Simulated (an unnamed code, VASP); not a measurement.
# Cross-check of Sn between VASP and the unnamed code

One calculation is typed for both programs; each brings its own data sets. How far apart do they land? Of the first pair: The structure shown is the end of the unnamed-code relaxation below.

Program: the unnamed code. Level of theory: plane waves, with VASP 6.6.1 beside it; PBEsol. Results are calculated unless marked as measured.

### 1. Set-up

It takes space group R-3m (No. 166, trigonal). The conventional cell has a = 4.670 Å, b = 4.670 Å, c = 11.257 Å, α = 90.00°, β = 90.00°, γ = 120.00°. Nearest to Sn lie 4 Sn at 2.83 to 2.85 Å.

### 2. The unnamed code: relaxation, PBEsol

The unnamed code runs on its PAW soft_1 files.

This run makes the geometry at which the two programs are then compared.

input.yaml reads:

```yaml
crystal:
  lattice:
    - [-0.0217977813, 3.2805660917, 3.2805660917]
    - [3.2805660917, -0.0217977813, 3.2805660917]
    - [3.2805660917, 3.2805660917, -0.0217977813]
  atoms:
    - { symbol: Sn, position: [0.499938246, 0.499938246, 0.499938246] }
    - { symbol: Sn, position: [0.750061754, 0.750061754, 0.750061754] }
  conventional_axes: [[-1, 1, 0], [0, -1, 1], [1, 1, 1]]
kpoints:
  mp_grid: { grid: [12, 12, 12], shift: [0.5, 0.5, 0.5] }
hamiltonian:
  xc: pbesol
  pseudopotentials: { kind: paw, paw: { folder: soft_1 }, xc_functional: pbe }
scf:
  occupations: { method: gaussian, width: 0.015 }
output:
  forces: true
  stress: true
  eigenvalues: true
relax:
  adjacent_minimum: "off"
  f_tol: 0.001
  max_steps: 60
  cell: { stress_tol: 0.01, fix: [a, b, angles] }
```

Command:

```console
$ dft run input.yaml --threads 4 --pin off --max-ram 10240MiB --backend cpu --events-out ev --progress --plain --runs-dir out
```

Numbers of over 12 decimals in the logs are rounded to 6 here.

The program printed:

```text
Engine: dft, x86_64-unknown-linux-gnu
Pseudopotentials: kind: paw
Pseudopotential: Sn, paw, valence charge 14, recommended cutoff 420 eV (normal), soft_1/Sn.paw
Functional definition: PBEsol
  exchange = pbesol_x
  correlation = pbesol_c
Crystal: 2 atoms, lattice volume = 71.315 Å³
Basis set: ecut = 420 eV, 1411 PW (Γ), exchange–correlation on 64×64×64 points (8 copies of the dense FFT grid, shifted against one another)
Bands: 18, of which v1, the nominal top of the filled ones, is band 14 counted from 1 (13 counted from 0)
Symmetry: 12 space group operations
Space group: R-3m (ITA 166), of the structure as read, at distance tolerance 4.1e-5 Å
k-points: 182 of 1728
Non-local potential: Sn, projectors of the file, l = 0: 2, l = 1: 2, l = 2: 2, l = 3: 1
PAW form: soft (Blöchl's): semilocal exchange-correlation on the pseudo side does not see the compensation charge
PAW frozen core: Sn, regenerated for the run's functional, and the local potential with it (the file was generated under x = pbe(κ = 0.804, μ = 0.219515), c = pbe(β = 0.066725))
PAW one-centre angular grid: Sn, 590 points (default); XC on 64 Gauss nodes
Initial density: superposition of atomic densities (chi_scale 0.1, normalization cell)
Initial wavefunctions: pseudopotential atomic-orbital guess
Functional: x = pbesol(κ = 0.804, μ = 0.123457), c = pbesol(β = 0.046)
SCF iter   1: F=—  HF=-11899.709359 eV  |F-HF|=—  |Δ(HF+E_count)|=         —  Δρ=2.06e-2  dr2=3.22e-1  ethr=3.10e-3  ⟨swp⟩=6.0  Hψ=17983  notcnv=0
preconditioner: auto → none  [insulator: Δε(μ)=0.061 eV  Ē_g=19.794 eV  σ=0.015 eV  W_gap=1.00  n_scr=14 (ndim 8)  ℏωp=23.3 eV  f_vac=0.011  D(μ)=0.01/eV (n_scr^D=0)  ε∞_Penn≈2.4]
SCF iter   2: F=—  HF=-11899.648988 eV  |F-HF|=—  |Δ(HF+E_count)|=   6.04e-2  Δρ=9.37e-3  dr2=6.05e-2  ethr=1.15e-3  ⟨swp⟩=2.0  Hψ=5448  notcnv=0
SCF iter   3: F=—  HF=-11899.642039 eV  |F-HF|=—  |Δ(HF+E_count)|=   6.95e-3  Δρ=8.16e-4  dr2=2.99e-4  ethr=2.16e-4  ⟨swp⟩=2.8  Hψ=4722  notcnv=0
SCF iter   4: F=—  HF=-11899.642208 eV  |F-HF|=—  |Δ(HF+E_count)|=   1.69e-4  Δρ=3.37e-4  dr2=3.69e-5  ethr=1.07e-6  ⟨swp⟩=2.0  Hψ=6330  notcnv=0
SCF iter   5: F=—  HF=-11899.642214 eV  |F-HF|=—  |Δ(HF+E_count)|=   5.92e-6  Δρ=3.91e-5  dr2=1.08e-6  ethr=1.32e-7  ⟨swp⟩=2.0  Hψ=5824  notcnv=0
SCF iter   6: F=-11899.642214 eV  HF=-11899.642214 eV  |F-HF|=1.39e-8  |Δ(HF+E_count)|=   1.28e-9  Δρ=7.20e-6  dr2=4.83e-8  ethr=3.57e-10  ⟨swp⟩=7.8  Hψ=16313  notcnv=0
SCF 1 converged in 6 iterations: F = -11899.642214 eV  dr2 = 4.83e-8
  greatest PAW one-centre occupation: 0.991 electrons in one spin orbital (limit 2), on the Sn atom at site 1 (counted from 0), in its partial waves of l = 2
relax step   1: F+E_penalty+E_count = -11899.64221414 eV  Δ(F+E_penalty+E_count) = +0.000e0 eV  max|allowed force component| = 5.113e-2 eV/Å  Δτ_max = 0.0000 Å  P = -0.791 GPa  Ω = 71.315 Å³  fix = [a, b, alpha, beta, gamma]  reactions: a -1.066, b -1.066 GPa  (6 SCF iters, dr2 threshold 1.00e-7 eV, accepted)
[...]
relax step   2: F+E_penalty+E_count = -11899.64222401 eV  Δ(F+E_penalty+E_count) = -9.865e-6 eV  max|allowed force component| = 6.409e-2 eV/Å  Δτ_max = 0.0210 Å  P = -0.452 GPa  Ω = 70.689 Å³  energy of the carried Pulay correction = +2.557e-5 eV  fix = [a, b, alpha, beta, gamma]  (4 SCF iters, dr2 threshold 1.63e-7 eV, rejected (line search))
[...]
relax step   3: F+E_penalty+E_count = -11899.64333752 eV  Δ(F+E_penalty+E_count) = -1.123e-3 eV  max|allowed force component| = 4.729e-3 eV/Å  Δτ_max = 0.0090 Å  P = -0.633 GPa  Ω = 71.011 Å³  energy of the carried Pulay correction = +1.237e-5 eV  fix = [a, b, alpha, beta, gamma]  reactions: a -0.864, b -0.864 GPa  (7 SCF iters, accepted)
[...]
relax step   4: F+E_penalty+E_count = -11899.64340581 eV  Δ(F+E_penalty+E_count) = -6.829e-5 eV  max|allowed force component| = 1.948e-3 eV/Å  Δτ_max = 0.0007 Å  P = -0.569 GPa  Ω = 70.897 Å³  energy of the carried Pulay correction = +1.705e-5 eV  fix = [a, b, alpha, beta, gamma]  reactions: a -0.839, b -0.839 GPa  (3 SCF iters, dr2 threshold 7.23e-8 eV, accepted)
[...]
relax step   5: F+E_penalty+E_count = -11899.64340844 eV  Δ(F+E_penalty+E_count) = -2.627e-6 eV  max|allowed force component| = 4.248e-6 eV/Å  Δτ_max = 0.0001 Å  P = -0.560 GPa  Ω = 70.879 Å³  energy of the carried Pulay correction = +1.776e-5 eV  fix = [a, b, alpha, beta, gamma]  reactions: a -0.839, b -0.839 GPa  (4 SCF iters, dr2 threshold 2.21e-9 eV, accepted)
[...]
relax step   6: F+E_penalty+E_count = -11899.64339115 eV  Δ(F+E_penalty+E_count) = +1.729e-5 eV  max|allowed force component| = 5.096e-6 eV/Å  Δτ_max = 0.0000 Å  P = -0.560 GPa  Ω = 70.879 Å³  fix = [a, b, alpha, beta, gamma]  reactions: a -0.839, b -0.839 GPa  stress off target by 1.10e-3 GPa on what of the cell is left free  SCF on the basis re-selected at this cell (its energy is not comparable with the rows above)  (5 SCF iters)
basis re-selected at this cell: Δ(F+E_penalty+E_count) = +1.729e-5 eV, ΔP = -0.000 GPa vs the last step (what re-selecting the basis moved, of the pressure what is left beyond the Pulay correction that the steps carried, after the strain that the cell walked since its last selection, with what the two solves' SCF thresholds leave and, on support functions, any second-order correction that the steps lacked; it is no m [...]
SCF converged after 5 iterations
Free energy (F): -11899.643391 eV
Harris-Foulkes:  -11899.643391 eV  (|F-HF|=9.09e-12)
Internal energy: -11899.643390 eV  (E = F + TS)
E sigma→0 (E₀):  -11899.643391 eV
Entropy (-TS):   -0.000001 eV (-0.001 meV/atom)
Fermi energy:    7.250724 eV
--- Per-component energies (eV) ---
  E_band       = -260.701884
  E_kinetic    = 336.398617
  E_local      = -2667.114071  (includes V_loc(G=0)·N_el)
  E_nonlocal   = 293.743206
  E_hartree    = 1292.398823
  E_xc         = -248.736602
  E_vxc        = -160.003992  (∫ρ·V_xc dr)
  E_paw        = -8592.578963  (= ΣΔE_a)
  E_vpaw       = -648.523888  (= ΣTr[D̂ρ^β])
  E_aug_tail   = 0.000583  (compensation charges beyond the density's cutoff)
  E_ewald      = -2314.324663
  E_core_change = 0.569679  (= ΣΔE_core)
  E_smearing   = -0.000001  (= −TS)
  E_closure    = 0.000000  (closes the sum)
  Σ components = -11899.643391   (vs F -11899.643391, Δ=0.00e0)
--- Forces (eV/Å), atoms counted from 1 ---
  atom   1  Sn    -0.00000510    -0.00000510    -0.00000510
  atom   2  Sn     0.00000510     0.00000510     0.00000510
  max |Σ_I F_I| component: 1.39e-17 eV/Å
--- Stress (GPa, compression-positive) ---
       -0.559732       0.279316       0.279316
        0.279316      -0.559732       0.279316
        0.279316       0.279316      -0.559732
  P = ⅓ Tr σ = -0.5597 GPa (-5.597 kbar)
--- Band table (eV; the first three rows and the last of 182) ---
  k-point 0: bands = [... 10 lower, -3.1023, 6.0998, 7.2790, 7.2790, 7.5435, 9.4302, 9.4302, 9.5440]
  k-point 1: bands = [... 10 lower, -3.0159, 5.3027, 6.9914, 7.2185, 7.8361, 9.5217, 9.5960, 10.0374]
  k-point 2: bands = [... 10 lower, -2.8048, 4.1527, 6.6543, 6.9661, 7.8474, 9.8554, 10.0375, 10.8215]
  k-point 181: bands = [... 10 lower, -1.4589, 1.0993, 5.4894, 6.0599, 7.6571, 10.3068, 10.6015, 13.0299]
--- Relaxed structure (5 steps of the walk, 4 accepted, 1 SCFs on fresh bases) ---
  F+E_penalty+E_count = -11899.64339115 eV   max|allowed force component| = 5.096e-6 eV/Å   (the final SCF, on the basis selected at the relaxed cell)
  cell:  # Å, volume = 70.8794 Å³
    - [-0.035125, 3.267239, 3.267239]
    - [3.267239, -0.035125, 3.267239]
    - [3.267239, 3.267239, -0.035125]
  atoms:
    - { symbol: Sn, position: [0.499087, 0.499087, 0.499087] }
    - { symbol: Sn, position: [0.750913, 0.750913, 0.750913] }
```

Wall time 9.6 s (4 threads of Intel Xeon Platinum 8581C at 2.30GHz (Emerald Rapids), shared host); peak memory 0.56 GiB.

The column dr2 measures how far the density is from self-consistency, as an energy; F and HF (Harris–Foulkes) agree once it is small.

(Part 1 of 4 ends here.)

[Lines on the potential files, build, host, timing and source positions are cut from VASP's logs without a mark.]

[Logs are printed without paths, hosts, clocks, repeated set-up lines and the standing remarks that a program may print on its own settings, such as how far it seeks lower states.]

[Hosts, paths, dates, database ids (printed as entryN), source tags and the programs' standing remarks are cut or masked in the printed files.]

[VASP runs that did not converge can be left out without a line of their own.]
